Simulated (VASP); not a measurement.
# FeSi with SCAN: from relaxation to properties, part 5 of 10

How well does SCAN reproduce what experiment finds for FeSi? The cell is relaxed first, and properties follow on it. Left out of this account: 1 further run (phonons: its modes failed a check). The start is a computed cell from the Materials Project.

VASP 6.6.1, plane waves and PAW; the level of theory is named at each step.

Still holding for the runs below: The magnetic state follows from one typed start and may not be the lowest. The k-mesh is coarse for a metal.

So far. Step 5 (Density of states (SCAN)): The finer mesh and the other smearing move the Fermi level by -0.02 eV from the 5×5×5 run, a small shift, which tests the Fermi level alone. Of the states within 0.3 eV of the Fermi level, the largest shares in the PAW spheres are Fe d 88 %. The rest lies in smaller channels or between the spheres. Step 6 (Volume scan with SCAN, volume scale 0.94): The pressure here is 14.70 GPa.

### 7. Volume scan with SCAN, volume scale 0.96

Level of this step: SCAN, spin-polarised from a ferromagnetic start; plane waves and PAW (Fe, Si) (VASP).

File INCAR:

```
SYSTEM = FeSi
PREC = Accurate
ENCUT = 400
EDIFF = 1E-06
NELM = 100
ISMEAR = 0
SIGMA = 0.05
LREAL = .FALSE.
ALGO = Normal
METAGGA = SCAN
LASPH = .TRUE.
NBANDS = 39
ISPIN = 2
MAGMOM = 1.207 1.207 1.207 1.207 -0.087 -0.087 -0.087 -0.087
LMAXMIX = 4
LORBIT = 11
LWAVE = .FALSE.
LCHARG = .FALSE.
KPAR = 4
ISIF = 2
```

File POSCAR:

```
FeSi
1.0
    4.3551407539      0.0000000000      0.0000000000
    0.0000000000      4.3551407539      0.0000000000
    0.0000000000      0.0000000000      4.3551407539
Fe Si
4 4
Direct
    0.8598900321      0.6401099679      0.3598900321
    0.6401099679      0.3598900321      0.8598900321
    0.3598900321      0.8598900321      0.6401099679
    0.1401099679      0.1401099679      0.1401099679
    0.1551726265      0.3448273735      0.6551726265
    0.3448273735      0.6551726265      0.1551726265
    0.6551726265      0.1551726265      0.3448273735
    0.8448273735      0.8448273735      0.8448273735
```

File KPOINTS:

```
Automatic mesh
0
Gamma
5 5 5
0 0 0
```

Potentials, in the order of the species: Fe and Si (PBE family, release 64).

The run is started by

```console
mpirun -np 4 vasp_std
```

The log of the run:

```text
[... set-up lines as in an earlier step ...]
 entering main loop
       N       E                     dE             d eps       ncg     rms          rms(c)
DAV:   1     0.261656702157E+03    0.26166E+03   -0.16471E+04  1716   0.116E+03
DAV:   2    -0.102946252476E+03   -0.36460E+03   -0.33968E+03  1716   0.311E+02
DAV:   3    -0.128173729600E+03   -0.25227E+02   -0.23543E+02  1977   0.988E+01
DAV:   4    -0.129096677320E+03   -0.92295E+00   -0.91721E+00  2379   0.183E+01
DAV:   5    -0.129115944301E+03   -0.19267E-01   -0.19263E-01  2223   0.250E+00    0.399E+01
DAV:   6    -0.126723893863E+03    0.23921E+01   -0.10520E+02  2180   0.140E+02    0.295E+01
DAV:   7    -0.114635362776E+03    0.12089E+02   -0.36918E+01  2093   0.885E+01    0.945E+00
DAV:   8    -0.115532901623E+03   -0.89754E+00   -0.35363E+00  1821   0.107E+01    0.466E+00
DAV:   9    -0.115356007955E+03    0.17689E+00   -0.42486E-01  2506   0.780E+00    0.200E+00
DAV:  10    -0.115359921925E+03   -0.39140E-02   -0.75263E-02  2313   0.238E+00    0.101E+00
DAV:  11    -0.115368922124E+03   -0.90002E-02   -0.46587E-02  2693   0.193E+00    0.511E-01
DAV:  12    -0.115368705615E+03    0.21651E-03   -0.55561E-03  2160   0.722E-01    0.216E-01
DAV:  13    -0.115368159850E+03    0.54577E-03   -0.11036E-03  2539   0.272E-01    0.119E-01
DAV:  14    -0.115368235629E+03   -0.75779E-04   -0.19574E-04  2062   0.120E-01    0.541E-02
DAV:  15    -0.115368237564E+03   -0.19353E-05   -0.97595E-05  2196   0.803E-02    0.203E-02
DAV:  16    -0.115368261268E+03   -0.23704E-04   -0.15793E-05  1968   0.352E-02    0.103E-02
DAV:  17    -0.115368235331E+03    0.25937E-04   -0.35559E-06  1834   0.153E-02    0.353E-03
DAV:  18    -0.115368230052E+03    0.52786E-05   -0.89431E-07  1232   0.689E-03    0.214E-03
DAV:  19    -0.115368233296E+03   -0.32440E-05   -0.17340E-07  1117   0.357E-03    0.124E-03
DAV:  20    -0.115368235898E+03   -0.26017E-05   -0.42307E-08  1047   0.164E-03    0.459E-04
DAV:  21    -0.115368235449E+03    0.44931E-06   -0.13244E-08  1040   0.107E-03
   1 F= -.11536824E+03 E0= -.11536599E+03  d E =-.448200E-02  mag=     4.0202
```

It took 33 s on 4 MPI ranks of Intel Xeon 6975P-C (Granite Rapids), shared host; peak memory 0.77 GiB.

Parts of OUTCAR (step 7):

```text
   ENCUT  =  400.0 eV  29.40 Ry    5.42 a.u.   7.10  7.10  7.10*2*pi/ulx,y,z

   NELECT =      48.0000    total number of electrons

 E-fermi :  10.6206

 spin component 1
 k-point     1 :       0.0000    0.0000    0.0000
  band No.  band energies     occupation
    ...
     23       9.5298      1.00000
     24       9.5299      1.00000
     25      10.5190      0.99796
     26      10.5191      0.99795
     27      10.5191      0.99795
     28      13.7857      0.00000
     29      13.7858      0.00000
     30      13.7859      0.00000
     31      14.2176      0.00000
     32      14.2176      0.00000
    ...

 k-point     2 :       0.2000    0.0000    0.0000
  band No.  band energies     occupation
    ...
     22       9.4476      1.00000
     23       9.5541      1.00000
     24       9.7411      1.00000
     25      10.2125      1.00000
     26      10.3798      1.00000
     27      11.2876      0.00000
     28      12.9139      0.00000
     29      12.9662      0.00000
     30      13.2936      0.00000
     31      13.5623      0.00000
    ...

  Total        5.6151563      5.6151563      5.6151563     -0.0000000     -0.0000000     -0.0000000
  in kB      108.9095205    108.9095205    108.9095205     -0.0000000     -0.0000000     -0.0000000
  external PRESSURE =     108.9095205 kB  Pullay stress =       0.0000000 kB

 POSITION                                       TOTAL-FORCE (eV/Angst)
 -----------------------------------------------------------------------------------
      3.74494      2.78777      1.56737        -0.098208      0.098208     -0.098208
      2.78777      1.56737      3.74494         0.098208     -0.098208     -0.098208
      1.56737      3.74494      2.78777        -0.098208     -0.098208      0.098208
      0.61020      0.61020      0.61020         0.098208      0.098208      0.098208
      0.67580      1.50177      2.85337        -0.017539      0.017539     -0.017539
      1.50177      2.85337      0.67580         0.017539     -0.017539     -0.017539
      2.85337      0.67580      1.50177        -0.017539     -0.017539      0.017539
      3.67934      3.67934      3.67934         0.017539      0.017539      0.017539
 -----------------------------------------------------------------------------------
    total drift:                                0.000008      0.000012      0.000000

  FREE ENERGIE OF THE ION-ELECTRON SYSTEM (eV)
  ---------------------------------------------------
  free  energy   TOTEN  =      -115.3682354486 eV

  energy  without entropy=     -115.3637534503  energy(sigma->0) =     -115.36599445

 magnetization (x)
# of ion       s       p       d       tot
------------------------------------------
    1        0.008   0.001   1.143   1.151
    2        0.008   0.001   1.143   1.151
    3        0.008   0.001   1.143   1.151
    4        0.008   0.001   1.143   1.151
    5       -0.019  -0.058   0.000  -0.077
    6       -0.019  -0.058   0.000  -0.077
    7       -0.019  -0.058   0.000  -0.077
    8       -0.019  -0.058   0.000  -0.077
--------------------------------------------------
tot         -0.046  -0.228   4.570   4.296

[... 5 parts as in an earlier step ...]

[... 16 further parts left out ...]
```

This step gave:

| Item | Value |
| --- | --- |
| SCF cycles | 21 |
| free energy (TOTEN) | -115.3682 eV |
| energy at zero smearing | -115.3660 eV |
| Fermi energy | 10.62 eV |
| pressure | 10.89 GPa |
| moment of the cell, from the last line of the log | 4.020 μB |

Spin moment in the PAW sphere by atom:

| atom | spin moment in the PAW sphere (μB) |
| --- | --- |
| Fe1 | 1.15 |
| Fe2 | 1.15 |
| Fe3 | 1.15 |
| Fe4 | 1.15 |
| Si5 | -0.08 |
| Si6 | -0.08 |
| Si7 | -0.08 |
| Si8 | -0.08 |

Force by atom:

| atom | x (eV/Å) | y (eV/Å) | z (eV/Å) | size |
| --- | --- | --- | --- | --- |
| Fe1 | -0.098 | 0.098 | -0.098 | 0.170 |
| Fe2 | 0.098 | -0.098 | -0.098 | 0.170 |
| Fe3 | -0.098 | -0.098 | 0.098 | 0.170 |
| Fe4 | 0.098 | 0.098 | 0.098 | 0.170 |
| Si5 | -0.018 | 0.018 | -0.018 | 0.030 |
| Si6 | 0.018 | -0.018 | -0.018 | 0.030 |
| Si7 | -0.018 | -0.018 | 0.018 | 0.030 |
| Si8 | 0.018 | 0.018 | 0.018 | 0.030 |

The pressure falls from 14.70 to 10.89 GPa.

The run ends at a pressure of 10.89 GPa, with forces up to 0.17 eV/Å.

### 8. Volume scan with SCAN, volume scale 0.98

INCAR is that of step 7.

POSCAR: that of step 7 with these lines changed.

```diff
@@ -2,5 +2,5 @@
 1.0
-    4.3551407539      0.0000000000      0.0000000000
-    0.0000000000      4.3551407539      0.0000000000
-    0.0000000000      0.0000000000      4.3551407539
+    4.3851771565      0.0000000000      0.0000000000
+    0.0000000000      4.3851771565      0.0000000000
+    0.0000000000      0.0000000000      4.3851771565
 Fe Si
```

KPOINTS is that of step 7.

The run is started by

```console
mpirun -np 4 vasp_std
```

The log of the run:

```text
[... set-up lines as in an earlier step ...]
 entering main loop
       N       E                     dE             d eps       ncg     rms          rms(c)
DAV:   1     0.262840025522E+03    0.26284E+03   -0.16533E+04  1716   0.115E+03
DAV:   2    -0.103097569330E+03   -0.36594E+03   -0.34160E+03  1716   0.311E+02
DAV:   3    -0.128386892482E+03   -0.25289E+02   -0.23554E+02  1991   0.987E+01
DAV:   4    -0.129327136343E+03   -0.94024E+00   -0.93367E+00  2307   0.184E+01
[...]
DAV:  17    -0.115453285056E+03   -0.33660E-05   -0.93564E-07  1253   0.834E-03    0.360E-03
DAV:  18    -0.115453293756E+03   -0.87002E-05   -0.39638E-07  1131   0.498E-03    0.156E-03
DAV:  19    -0.115453294138E+03   -0.38179E-06   -0.94662E-08  1075   0.263E-03
   1 F= -.11545329E+03 E0= -.11545084E+03  d E =-.491486E-02  mag=     4.0965
```

It took 38 s on 4 MPI ranks; peak memory 0.82 GiB; 2.5 min of CPU time.

OUTCAR, selected parts (step 8):

```text
  Total        2.6487684      2.6487684      2.6487684      0.0000000      0.0000000      0.0000000
  in kB       50.3260841     50.3260841     50.3260841      0.0000000      0.0000000      0.0000000
  external PRESSURE =      50.3260841 kB  Pullay stress =       0.0000000 kB

 POSITION                                       TOTAL-FORCE (eV/Angst)
 -----------------------------------------------------------------------------------
      3.77077      2.80700      1.57818        -0.044355      0.044355     -0.044355
      2.80700      1.57818      3.77077         0.044355     -0.044355     -0.044355
      1.57818      3.77077      2.80700        -0.044355     -0.044355      0.044355
      0.61441      0.61441      0.61441         0.044355      0.044355      0.044355
      0.68046      1.51213      2.87305        -0.009119      0.009119     -0.009119
      1.51213      2.87305      0.68046         0.009119     -0.009119     -0.009119
      2.87305      0.68046      1.51213        -0.009119     -0.009119      0.009119
      3.70472      3.70472      3.70472         0.009119      0.009119      0.009119
 -----------------------------------------------------------------------------------
    total drift:                               -0.000004     -0.000000     -0.000000

  FREE ENERGIE OF THE ION-ELECTRON SYSTEM (eV)
  ---------------------------------------------------
  free  energy   TOTEN  =      -115.4532941380 eV

  energy  without entropy=     -115.4483792790  energy(sigma->0) =     -115.45083671

 magnetization (x)
# of ion       s       p       d       tot
------------------------------------------
    1        0.008  -0.001   1.176   1.183
    2        0.008  -0.001   1.176   1.183
    3        0.008  -0.001   1.176   1.183
    4        0.008  -0.001   1.176   1.183
    5       -0.020  -0.062   0.000  -0.082
    6       -0.020  -0.062   0.000  -0.082
    7       -0.020  -0.062   0.000  -0.082
    8       -0.020  -0.062   0.000  -0.082
--------------------------------------------------
tot         -0.050  -0.252   4.706   4.405

[... 1 part as in an earlier step ...]

[... 2 further parts left out ...]
[key lines of the parts left out:]
E-fermi :  10.3759
```

The pressure falls from 10.89 to 5.03 GPa.

The run ends at a pressure of 5.03 GPa, with forces up to 0.077 eV/Å.

### 9. Volume scan with SCAN, volume scale 1

INCAR is that of step 8.

POSCAR: that of step 8 with these lines changed.

```diff
@@ -2,5 +2,5 @@
 1.0
-    4.3851771565      0.0000000000      0.0000000000
-    0.0000000000      4.3851771565      0.0000000000
-    0.0000000000      0.0000000000      4.3851771565
+    4.4148076307      0.0000000000      0.0000000000
+    0.0000000000      4.4148076307      0.0000000000
+    0.0000000000      0.0000000000      4.4148076307
 Fe Si
```

KPOINTS is that of step 8.

The run is started by

```console
mpirun -np 4 vasp_std
```

The log of the run:

```text
[... set-up lines as in an earlier step ...]
 entering main loop
       N       E                     dE             d eps       ncg     rms          rms(c)
DAV:   1     0.258945717232E+03    0.25895E+03   -0.16527E+04  1716   0.116E+03
DAV:   2    -0.103455168307E+03   -0.36240E+03   -0.33769E+03  1716   0.309E+02
DAV:   3    -0.128559119090E+03   -0.25104E+02   -0.23475E+02  1955   0.990E+01
DAV:   4    -0.129487487870E+03   -0.92837E+00   -0.92120E+00  2322   0.180E+01
[...]
DAV:  17    -0.115487173767E+03    0.18387E-05   -0.10072E-06  1274   0.759E-03    0.228E-03
DAV:  18    -0.115487177954E+03   -0.41865E-05   -0.17731E-07  1096   0.360E-03    0.133E-03
DAV:  19    -0.115487178372E+03   -0.41806E-06   -0.30192E-08  1075   0.160E-03
   1 F= -.11548718E+03 E0= -.11548520E+03  d E =-.395890E-02  mag=     4.1429
```

Wall time 38 s (4 MPI ranks); peak memory 0.83 GiB.

From OUTCAR (step 9):

```text
  Total       -0.0124679     -0.0124679     -0.0124679     -0.0000000      0.0000000     -0.0000000
  in kB       -0.2321492     -0.2321492     -0.2321492     -0.0000000      0.0000000     -0.0000000
  external PRESSURE =      -0.2321492 kB  Pullay stress =       0.0000000 kB

 POSITION                                       TOTAL-FORCE (eV/Angst)
 -----------------------------------------------------------------------------------
      3.79625      2.82596      1.58885         0.002661     -0.002661      0.002661
      2.82596      1.58885      3.79625        -0.002661      0.002661      0.002661
      1.58885      3.79625      2.82596         0.002661      0.002661     -0.002661
      0.61856      0.61856      0.61856        -0.002661     -0.002661     -0.002661
      0.68506      1.52235      2.89246         0.000669     -0.000669      0.000669
      1.52235      2.89246      0.68506        -0.000669      0.000669      0.000669
      2.89246      0.68506      1.52235         0.000669      0.000669     -0.000669
      3.72975      3.72975      3.72975        -0.000669     -0.000669     -0.000669
 -----------------------------------------------------------------------------------
    total drift:                               -0.000006     -0.000001     -0.000000

  FREE ENERGIE OF THE ION-ELECTRON SYSTEM (eV)
  ---------------------------------------------------
  free  energy   TOTEN  =      -115.4871783720 eV

  energy  without entropy=     -115.4832194681  energy(sigma->0) =     -115.48519892

[... 3 parts as in an earlier step ...]

[... 1 further part left out ...]
[key lines of the parts left out:]
E-fermi :  10.1339
```

The pressure falls from 5.03 to -0.02 GPa.

The run ends at a pressure of -0.02 GPa, with forces up to 0.0046 eV/Å.

### 10. Volume scan with SCAN, volume scale 1.02

INCAR is that of step 9.

POSCAR: that of step 9 with these lines changed.

```diff
@@ -2,5 +2,5 @@
 1.0
-    4.4148076307      0.0000000000      0.0000000000
-    0.0000000000      4.4148076307      0.0000000000
-    0.0000000000      0.0000000000      4.4148076307
+    4.4440456194      0.0000000000      0.0000000000
+    0.0000000000      4.4440456194      0.0000000000
+    0.0000000000      0.0000000000      4.4440456194
 Fe Si
```

KPOINTS is that of step 9.

The run is started by

```console
mpirun -np 4 vasp_std
```

The log of the run:

```text
[... set-up lines as in an earlier step ...]
 entering main loop
       N       E                     dE             d eps       ncg     rms          rms(c)
DAV:   1     0.256237050223E+03    0.25624E+03   -0.16465E+04  1716   0.114E+03
DAV:   2    -0.103827865550E+03   -0.36006E+03   -0.33725E+03  1716   0.308E+02
DAV:   3    -0.128643213206E+03   -0.24815E+02   -0.23072E+02  1984   0.971E+01
DAV:   4    -0.129587499373E+03   -0.94429E+00   -0.93664E+00  2282   0.182E+01
[...]
DAV:  15    -0.115468752111E+03    0.18102E-04   -0.21443E-05  2101   0.338E-02    0.993E-03
DAV:  16    -0.115468779531E+03   -0.27421E-04   -0.64787E-06  1940   0.176E-02    0.533E-03
DAV:  17    -0.115468780145E+03   -0.61393E-06   -0.14648E-06  1330   0.901E-03
   1 F= -.11546878E+03 E0= -.11546661E+03  d E =-.434994E-02  mag=     4.1643
```

Wall time 35 s (4 MPI ranks); peak memory 0.84 GiB.

From OUTCAR (step 10):

```text
  Total       -2.5078831     -2.5078831     -2.5078831      0.0000000      0.0000000      0.0000000
  in kB      -45.7806906    -45.7806906    -45.7806906      0.0000000      0.0000000      0.0000000
  external PRESSURE =     -45.7806906 kB  Pullay stress =       0.0000000 kB

 POSITION                                       TOTAL-FORCE (eV/Angst)
 -----------------------------------------------------------------------------------
      3.82139      2.84468      1.59937         0.044953     -0.044953      0.044953
      2.84468      1.59937      3.82139        -0.044953      0.044953      0.044953
      1.59937      3.82139      2.84468         0.044953      0.044953     -0.044953
      0.62266      0.62266      0.62266        -0.044953     -0.044953     -0.044953
      0.68959      1.53243      2.91162         0.010792     -0.010792      0.010792
      1.53243      2.91162      0.68959        -0.010792      0.010792      0.010792
      2.91162      0.68959      1.53243         0.010792      0.010792     -0.010792
      3.75445      3.75445      3.75445        -0.010792     -0.010792     -0.010792
 -----------------------------------------------------------------------------------
    total drift:                               -0.000006     -0.000001     -0.000000

  FREE ENERGIE OF THE ION-ELECTRON SYSTEM (eV)
  ---------------------------------------------------
  free  energy   TOTEN  =      -115.4687801453 eV

  energy  without entropy=     -115.4644302066  energy(sigma->0) =     -115.46660518

 magnetization (x)
# of ion       s       p       d       tot
------------------------------------------
    1        0.008  -0.003   1.219   1.224
    2        0.008  -0.003   1.219   1.224
    3        0.008  -0.003   1.219   1.224
    4        0.008  -0.003   1.219   1.224
    5       -0.022  -0.069   0.000  -0.091
    6       -0.022  -0.069   0.000  -0.091
    7       -0.022  -0.069   0.000  -0.091
    8       -0.022  -0.069   0.000  -0.091
--------------------------------------------------
tot         -0.057  -0.288   4.877   4.532

[... 1 part as in an earlier step ...]

[... 2 further parts left out ...]
[key lines of the parts left out:]
E-fermi :   9.8986
```

Spin moment in the PAW sphere by atom:

| atom | spin moment in the PAW sphere (μB) |
| --- | --- |
| Fe1 | 1.22 |
| Fe2 | 1.22 |
| Fe3 | 1.22 |
| Fe4 | 1.22 |
| Si5 | -0.09 |
| Si6 | -0.09 |
| Si7 | -0.09 |
| Si8 | -0.09 |

The pressure falls from -0.02 to -4.58 GPa.

The run ends at a pressure of -4.58 GPa, with forces up to 0.078 eV/Å.

(Continued in part 6 of 10.)

[Lines on the potential files, build, host, timing and source positions are cut from VASP's logs without a mark.]

[Logs are printed without paths, hosts, clocks, repeated set-up lines and the standing remarks that a program may print on its own settings, such as how far it seeks lower states.]

[Hosts, paths, dates, database ids (printed as entryN), source tags and the programs' standing remarks are cut or masked in the printed files.]

[A measured line is paired with the nearest computed mode of its activity, which favours agreement.]

[In band tables of VASP the shares of atoms and orbitals are scaled to a sum of 1 inside the atoms' spheres.]
